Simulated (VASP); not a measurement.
# InSb (P1) in VASP: a series of runs

Runs on InSb. Level: PBE. Tasks: single point.

All numbers are computed with VASP 6.6.1; they aren't measurements. Logs are shortened: lines on timing, memory, paths and dates and some standing lists are left out, and cuts for length are marked.

### 1 The cell of the first run

The typed cell holds 4 atoms: a = 4.313 Å, b = 4.299 Å, c = 6.195 Å, α = 90.42°, β = 90.68°, γ = 91.08°.

### 2 Single point, PBE

Input file INCAR:

```
SYSTEM = InSb
  PREC = Accurate
  ENCUT = 520
  EDIFF = 1E-6
  ISMEAR = 0
  SIGMA = 0.1
  LREAL = .False.
  LASPH = .True.
  NELM = 100
  ALGO = Normal
  ISIF = 2
  LWAVE = .False.
  LCHARG = .False.
  GGA = PE
  NBANDS = 26
```

Input file KPOINTS:

```
Automatic mesh
0
Gamma
  1 1 1
  0 0 0
```

Input file POSCAR:

```
InSb
1.0
    3.0206852759     -3.0781803870     -0.0260412173
    3.0106116926      3.0681658419     -0.0159738759
   -0.0420169173      0.0100087743      6.1948682490
In Sb
2 2
Direct
    0.2986667314      0.7175475953      0.2302731982
    0.7393991923      0.2648605966      0.7459795259
    0.7930640593      0.2425746367      0.2537466793
    0.1775650901      0.7755734131      0.7394068416
```

Potentials or basis: VASP PAW PBE potentials, release 64 (In_d, Sb).

On the command line:

```bash
cat potpaw_PBE.64/In_d/POTCAR potpaw_PBE.64/Sb/POTCAR > POTCAR
mpirun -np 1 vasp_gam > vasp.out
```

OUTCAR:

```text
SYSTEM = InSb
   PREC = Accurate
   ENCUT = 520
   EDIFF = 1E-6
   ISMEAR = 0
   LREAL = .False.
   LASPH = .True.
   NELM = 100
   ISIF = 2
   GGA = PE

 ion  position               nearest neighbor table
   1  0.299  0.718  0.230-   3 2.96   3 2.98   3 3.08   4 3.09   3 3.17   4 3.21
   2  0.739  0.265  0.746-   4 2.85   4 2.87   3 3.06   3 3.15   4 3.18   4 3.30
   3  0.793  0.243  0.254-   1 2.96   1 2.98   2 3.06   1 3.08   2 3.15   1 3.17
   4  0.178  0.776  0.739-   2 2.85   2 2.87   1 3.09   2 3.18   1 3.21   2 3.30

  LATTYP: Found a triclinic cell.
 ALAT       =     4.2985671522
 B/A-ratio  =     1.7601378417
 C/A-ratio  =     1.0033156080
 COS(alpha) =     0.0009436067
 COS(beta)  =     0.0188706284
 COS(gamma) =     0.5741251623

  Lattice vectors:

 A1 = (   3.0106116926,   3.0681658419,  -0.0159738759)
 A2 = (   3.0526286099,   3.0581570676,  -6.2108421249)
 A3 = (  -3.0206852759,   3.0781803870,   0.0260412173)

Analysis of symmetry for initial positions (statically):
=====================================================================
 Subroutine PRICEL returns:
 Original cell was already a primitive cell.

 Routine SETGRP: Setting up the symmetry group for a
 triclinic supercell.

 Subroutine GETGRP returns: Found  1 space group operations
 (whereof  1 operations were pure point group operations)
 out of a pool of  2 trial point group operations.

The static configuration has the point symmetry C_1 .

Analysis of symmetry for dynamics (positions and initial velocities):
=====================================================================
 Subroutine PRICEL returns:
 Original cell was already a primitive cell.

 Routine SETGRP: Setting up the symmetry group for a
 triclinic supercell.

 Subroutine GETGRP returns: Found  1 space group operations
 (whereof  1 operations were pure point group operations)
 out of a pool of  2 trial point group operations.

The dynamic configuration has the point symmetry C_1 .

 Subroutine INISYM returns: Found  1 space group operations
 (whereof  1 operations are pure point group operations),
 and found     1 'primitive' translations

----------------------------------------------------------------------------------------

                                     Primitive cell

[... 66 lines left out ...]
   LSORBIT =      F    spin-orbit coupling
   LASPH  =      T    aspherical Exc in radial PAW
   ENCUT  =  520.0 eV  38.22 Ry    6.18 a.u.   8.02  7.99 11.52*2*pi/ulx,y,z
   NELM   =    100;   NELMIN=  2; NELMDL= -5     # of ELM steps
   EDIFF  = 0.1E-05   stopping-criterion for ELM
   LREAL  =      F    real-space projection
   EDIFFG = 0.1E-04   stopping-criterion for IOM
   NSW    =      0    number of steps for IOM
   IBRION =     -1    ionic relax: 0-MD 1-quasi-New 2-CG
   NFREE  =      0    steps in history (QN), initial steepest desc. (CG)
   ISIF   =      2    stress and relaxation
   ISYM   =      2    0-nonsym 1-usesym 2-fastsym
   POTIM  = 0.5000    time-step for ionic-motion
   TEBEG  =    0.0;   TEEND  =   0.0 temperature during run
   PSTRESS=    0.0 pullay stress
   NELECT =      36.0000    total number of electrons
   NUPDOWN=      -1.0000    fix difference up-down
   EMIN   =  10.00;   EMAX   =-10.00  energy-range for DOS
   EFERMI =   0.00;   METHOD = LEGACY
   ISMEAR =     0;   SIGMA  =   0.10  broadening in eV -4-tet -1-fermi 0-gaus
   EFERMI_NEDOS =   21; number of points for ismear=-14 and -15
   IALGO  =     38    algorithm
   IMIX   =      4    mixing-type and parameters
     AMIX     =   0.40;   BMIX     =  1.00
     AMIX_MAG =   1.60;   BMIX_MAG =  1.00
  volume/ion in A,a.u.               =      28.70       193.71
  Fermi-wavevector in a.u.,A,eV,Ry     =   1.112176  2.101707 16.829515  1.236934
  Thomas-Fermi vector in A             =   2.248747
   LORBIT       =      0    0 simple, 1 ext, 2 COOP (PROOUT), +10 PAW based schemes
   GGA     = PE    functional components
   LHFCALC =     F    Hartree Fock is set to
   AEXX    =    0.0000 exact exchange contribution
   IVDW    =     0    specifies the selected vdW correction
   LEPSILON=     F    determine dielectric tensor
   LRPA    =     F    only Hartree local field effects (RPA)
 non-spin polarized calculation
 Gauss-broadening in eV      SIGMA  =   0.10
  energy-cutoff  :      520.00
  volume of cell :      114.82
 maximum number of plane-waves:      1534
   NGX = 17   NGY = 15   NGZ = 23

 number of electron      36.0000004 magnetization

 Free energy of the ion-electron system (eV)
  ---------------------------------------------------
  ext. energy  EPLUGINS =         0.00000000
  ---------------------------------------------------
  free energy    TOTEN  =        -6.73340452 eV

  energy without entropy =       -6.62572972  energy(sigma->0) =       -6.67956712

 E-fermi :   6.7710     XC(G=0):  -9.6074

 val. band max:        6.7389326329   @ k =   0.0000   0.0000   0.0000
 cond. band min:       6.8005670982   @ k =   0.0000   0.0000   0.0000
 fundamental gap:      0.0616344653
 Fermi energy:         6.7709928788

 k-point     1 :       0.0000    0.0000    0.0000
  band No.  band energies     occupation
      1      -7.1494      2.00000
      2      -6.9955      2.00000
      3      -6.9913      2.00000
      4      -6.9876      2.00000
      5      -6.9494      2.00000
      6      -6.9327      2.00000
[... 18 lines left out ...]
     25      12.9569      0.00000
     26      13.1822      0.00000

------------------------ aborting loop because EDIFF is reached ----------------------------------------

  FORCE on cell =-STRESS in cart. coord.  units (eV):
  Direction    XX          YY          ZZ          XY          YZ          ZX
  --------------------------------------------------------------------------------------
  -------------------------------------------------------------------------------------
  Total       22.1363674     24.3090448      7.4994626     -1.1588967     -0.5827232     -2.3937925
  in kB      308.8943463    339.2122281    104.6486791    -16.1714272     -8.1314113    -33.4033571
  external PRESSURE =     250.9184178 kB  Pullay stress =       0.0000000 kB

 VOLUME and BASIS-vectors are now :
 -----------------------------------------------------------------------------
  energy-cutoff  :      520.00
  volume of cell :      114.82
      direct lattice vectors                 reciprocal lattice vectors
     3.020685276 -3.078180387 -0.026041217     0.165541765 -0.162429240  0.001385223
     3.010611693  3.068165842 -0.015973876     0.166078429  0.162969068  0.000863131
    -0.042016917  0.010008774  6.194868249     0.001124128 -0.000262573  0.161431982

 POSITION                                       TOTAL-FORCE (eV/Angst)
 -----------------------------------------------------------------------------------
      3.05276      1.28451      1.40727         0.376131      0.723737      0.563171
      2.99954     -1.45590      4.59776        -1.223591      1.689215      0.191163
      3.11523     -1.69440      1.54740        -0.244079     -1.330632     -0.253081
      2.84025      1.84041      4.56352         1.091538     -1.082320     -0.501254
 -----------------------------------------------------------------------------------
    total drift:                                0.000047      0.000751     -0.000240

  FREE ENERGIE OF THE ION-ELECTRON SYSTEM (eV)
  ---------------------------------------------------
  free  energy   TOTEN  =        -6.7334045162 eV

  energy  without entropy=       -6.6257297231  energy(sigma->0) =       -6.67956712
```

Wall time 8.2 s (1 thread of Intel Xeon Platinum 8375C at 2.90GHz (Ice Lake), shared host); peak memory 0.2 GiB.

Results:

```yaml
Free_energy: -6.7334 eV
Pressure: 25.1 GPa
Largest_force: 2.095 eV/Å
Band_gap_on_the_k_mesh: 0.06 eV
```

Forces on the atoms (eV/Å):
```
In   0.376  0.724  0.563
In  -1.224  1.689  0.191
Sb  -0.244 -1.331 -0.253
Sb   1.092 -1.082 -0.501
```

Levels at points of the mesh, in eV from the valence-band top:
| k point | band 16 | band 17 | band 18 | band 19 | band 20 | band 21 |
| --- | --- | --- | --- | --- | --- | --- |
| (0.00, 0.00, 0.00) | -1.82 | -0.12 | 0.00 | 0.06 | 0.26 | 3.59 |

Caveat: the k points lie up to 1.46 Å⁻¹ apart; spin-orbit coupling is left out, which moves the levels of the heavy elements; forces of over 1 eV/Å act on the atoms, so gaps and moduli don't describe the material at rest. A k mesh can miss the band edges.

### 3 Single point, PBE

Input file INCAR:

```
SYSTEM = InSb
ALGO = Normal
EDIFF = 1E-6
ENCUT = 520
GGA = PE
ISIF = 2
ISMEAR = 0
LASPH = .True.
LCHARG = .True.
LELF = .True.
LREAL = .False.
LVHAR = .True.
LWAVE = .False.
NBANDS = 26
NELM = 60
PREC = Accurate
SIGMA = 0.1
```

Input file KPOINTS:

```
k-points
0
Gamma
  2 2 1
  0 0 0
```

POSCAR is that of step 2.

Potentials or basis: VASP PAW PBE potentials, release 64 (In_d, Sb).

On the command line:

```bash
cat potpaw_PBE.64/In_d/POTCAR potpaw_PBE.64/Sb/POTCAR > POTCAR
mpirun -np 1 vasp_std > vasp.out
```

Run time: 13 s. Hardware: 1 thread of Intel Xeon Platinum 8375C at 2.90GHz (Ice Lake), shared host; peak memory 0.21 GiB.

Results (log left out):

- Free energy: -13.9714 eV
- Pressure: 4.0 GPa
- Largest force: 0.920 eV/Å
- Band gap on the k mesh: zero (band 18 reaches 7.18 eV, above the bottom of band 19 at 4.78 eV)

Forces in eV/Å, atoms in the order of the input:
```
In   0.104  0.859  0.124
In  -0.602  0.475  0.134
Sb  -0.223 -0.888 -0.091
Sb   0.721 -0.447 -0.167
```

Stress tensor (GPa, compression positive):
```
-0.35  0.36 -0.49
 0.36  7.60 -0.06
-0.49 -0.06  4.89
```

Levels at points of the mesh, in eV from the Fermi level:
| k point | band 13 | band 14 | band 15 | band 16 | band 17 | band 18 | band 19 | band 20 | band 21 | band 22 |
| --- | --- | --- | --- | --- | --- | --- | --- | --- | --- | --- |
| (0.00, 0.00, 0.00) | -4.26 | -2.96 | -1.97 | -1.88 | -0.23 | -0.15 | 0.04 | 0.52 | 3.47 | 5.44 |
| (0.50, 0.00, 0.00) | -5.67 | -4.61 | -2.68 | -1.90 | -0.27 | 0.59 | 1.64 | 1.83 | 3.05 | 4.07 |
| (0.00, 0.50, 0.00) | -5.24 | -5.08 | -2.37 | -2.25 | -0.05 | 0.17 | 1.81 | 1.91 | 3.10 | 3.55 |
| (0.50, 0.50, 0.00) | -4.55 | -4.27 | -3.50 | -2.99 | -2.10 | -1.88 | -1.81 | -1.63 | 2.94 | 3.42 |

Caveat: the k points lie up to 1.01 Å⁻¹ apart; spin-orbit coupling is left out, which moves the levels of the heavy elements.

### 4 Single point, PBE

Input file INCAR:

```
ALGO = Normal ; EDIFF = 1E-6
ENCUT = 520 ; GGA = PE
ISIF = 2 ; ISMEAR = 0
LASPH = True ; LCHARG = True
LELF = True ; LREAL = False
LVHAR = True ; LWAVE = False
NBANDS = 26 ; NELM = 80
PREC = Accurate ; SIGMA = 0.1
```

Input file KPOINTS:

```
k-points
0
Gamma
  2 2 2
```

POSCAR is that of step 3.

On the command line:

```bash
cat potpaw_PBE.64/In_d/POTCAR potpaw_PBE.64/Sb/POTCAR > POTCAR
mpirun -np 1 vasp_std > vasp.out
```

Run time: 20 s. Hardware: 1 thread of Intel Xeon Platinum 8375C at 2.90GHz (Ice Lake), shared host; peak memory 0.21 GiB.

Results (log left out):

```yaml
Free_energy: -11.9569 eV
Pressure: 5.6 GPa
Largest_force: 0.652 eV/Å
Band_gap_on_the_k_mesh: zero (band 18 reaches 7.26 eV, above the bottom of band 19 at 4.81 eV)
```

Forces on the atoms (eV/Å):
```
In  -0.020  0.184  0.061
In  -0.418  0.500 -0.012
Sb   0.210 -0.380  0.057
Sb   0.228 -0.304 -0.107
```

Stress tensor (GPa, compression positive):
```
 5.55 -0.58 -0.85
-0.58  6.84  0.27
-0.85  0.27  4.44
```

Levels at points of the mesh, in eV from the Fermi level:
```tsv
k point	band 14	band 15	band 16	band 17	band 18	band 19	band 20	band 21	band 22	band 23
(0.00, 0.00, 0.00)	-3.43	-2.34	-2.19	-0.62	-0.48	-0.18	0.07	3.13	5.03	5.37
(0.50, 0.00, 0.00)	-4.98	-3.13	-2.36	-0.58	0.27	1.24	1.42	2.70	3.72	3.92
(0.00, 0.50, 0.00)	-5.46	-2.86	-2.66	-0.33	-0.11	1.41	1.52	2.75	3.18	4.06
(0.50, 0.50, 0.00)	-4.65	-3.91	-3.42	-2.42	-2.33	-2.18	-2.04	2.55	2.98	7.67
(0.00, 0.00, 0.50)	-3.24	-1.64	-1.50	-1.46	-1.36	-0.32	-0.08	3.62	3.73	4.90
(0.50, 0.00, 0.50)	-6.47	-0.16	-0.07	-0.06	0.09	1.93	2.02	2.19	2.37	2.43
(0.00, 0.50, 0.50)	-6.62	0.00	0.01	0.04	0.11	1.75	1.97	2.03	2.20	2.38
(0.50, 0.50, 0.50)	-5.07	-3.93	-3.81	-3.68	-3.45	1.40	1.51	2.95	3.16	5.72
```

Caveat: the k points lie up to 0.73 Å⁻¹ apart; spin-orbit coupling is left out, which moves the levels of the heavy elements.

### 5 Single point, PBE

Input file INCAR:

```
  PREC = Accurate
  ENCUT = 520
  EDIFF = 1E-6
  ISMEAR = 0
  SIGMA = 0.1
  LREAL = False
  LASPH = True
  NELM = 60
  ALGO = Normal
  ISIF = 2
  LWAVE = False
  LCHARG = False
  GGA = PE
  NBANDS = 26
```

Input file KPOINTS:

```
Automatic mesh
0
Gamma
  4 4 2
```

POSCAR is that of step 4.

On the command line:

```bash
cat potpaw_PBE.64/In_d/POTCAR potpaw_PBE.64/Sb/POTCAR > POTCAR
mpirun -np 1 vasp_std > vasp.out
```

Wall time 34 s (1 thread of Intel Xeon Platinum 8375C at 2.90GHz (Ice Lake), shared host); peak memory 0.24 GiB.

The run converged. Its results:

- Free energy: -13.0001 eV
- Pressure: 2.0 GPa
- Largest force: 0.883 eV/Å
- Band gap on the k mesh: zero (band 18 reaches 7.23 eV, above the bottom of band 19 at 4.75 eV)

Forces on the atoms (eV/Å):
```
In   0.218  0.204  0.049
In  -0.529  0.561  0.027
Sb  -0.318 -0.148 -0.012
Sb   0.628 -0.617 -0.065
```

Stress tensor (GPa, compression positive):
```
 3.55 -0.02 -0.23
-0.02  4.28  0.04
-0.23  0.04 -1.86
```

Levels at points of the mesh, in eV from the Fermi level:
| k point | band 16 | band 17 | band 18 | band 19 | band 20 | band 21 |
| --- | --- | --- | --- | --- | --- | --- |
| (0.00, 0.00, 0.00) | -2.05 | -0.47 | -0.33 | -0.05 | 0.24 | 3.28 |
| (0.50, 0.00, 0.00) | -2.17 | -0.43 | 0.45 | 1.39 | 1.60 | 2.85 |
| (0.00, 0.50, 0.00) | -2.50 | -0.19 | 0.02 | 1.58 | 1.68 | 2.88 |
| (0.50, 0.50, 0.00) | -3.22 | -2.27 | -2.15 | -2.04 | -1.88 | 2.72 |
| (0.00, 0.00, 0.50) | -1.37 | -1.28 | -1.27 | -0.16 | 0.08 | 3.72 |
| (0.50, 0.00, 0.50) | 0.05 | 0.07 | 0.29 | 2.12 | 2.19 | 2.40 |
| (0.00, 0.50, 0.50) | 0.17 | 0.21 | 0.29 | 1.92 | 2.14 | 2.17 |
| (0.50, 0.50, 0.50) | -3.61 | -3.59 | -3.33 | 1.56 | 1.66 | 3.10 |

Caveat: the k points lie up to 0.51 Å⁻¹ apart; spin-orbit coupling is left out, which moves the levels of the heavy elements.

### 6 The runs side by side

| k mesh | gap on the mesh (eV) | pressure (GPa) | largest force (eV/Å) |
| --- | --- | --- | --- |
| 1 × 1 × 1 | 0.06 | 25.1 | 2.09 |
| 2 × 2 × 1 | none | 4.0 | 0.92 |
| 2 × 2 × 2 | none | 5.6 | 0.65 |
| 4 × 4 × 2 | none | 2.0 | 0.88 |

Alike in all rows: task single point; level PBE; potentials or basis VASP PAW PBE potentials, release 64 (In_d, Sb); no spin polarisation; cell as given; cutoff (eV) 520; smearing gaussian 0.1 eV.

Caveats: all runs use coarse meshes; spin-orbit coupling is left out, which moves the levels of the heavy elements; forces of over 1 eV/Å act on the atoms, so gaps and moduli don't describe the material at rest (some runs).

Total energies depend on the potentials used, so only differences within one code and one set of settings carry meaning.
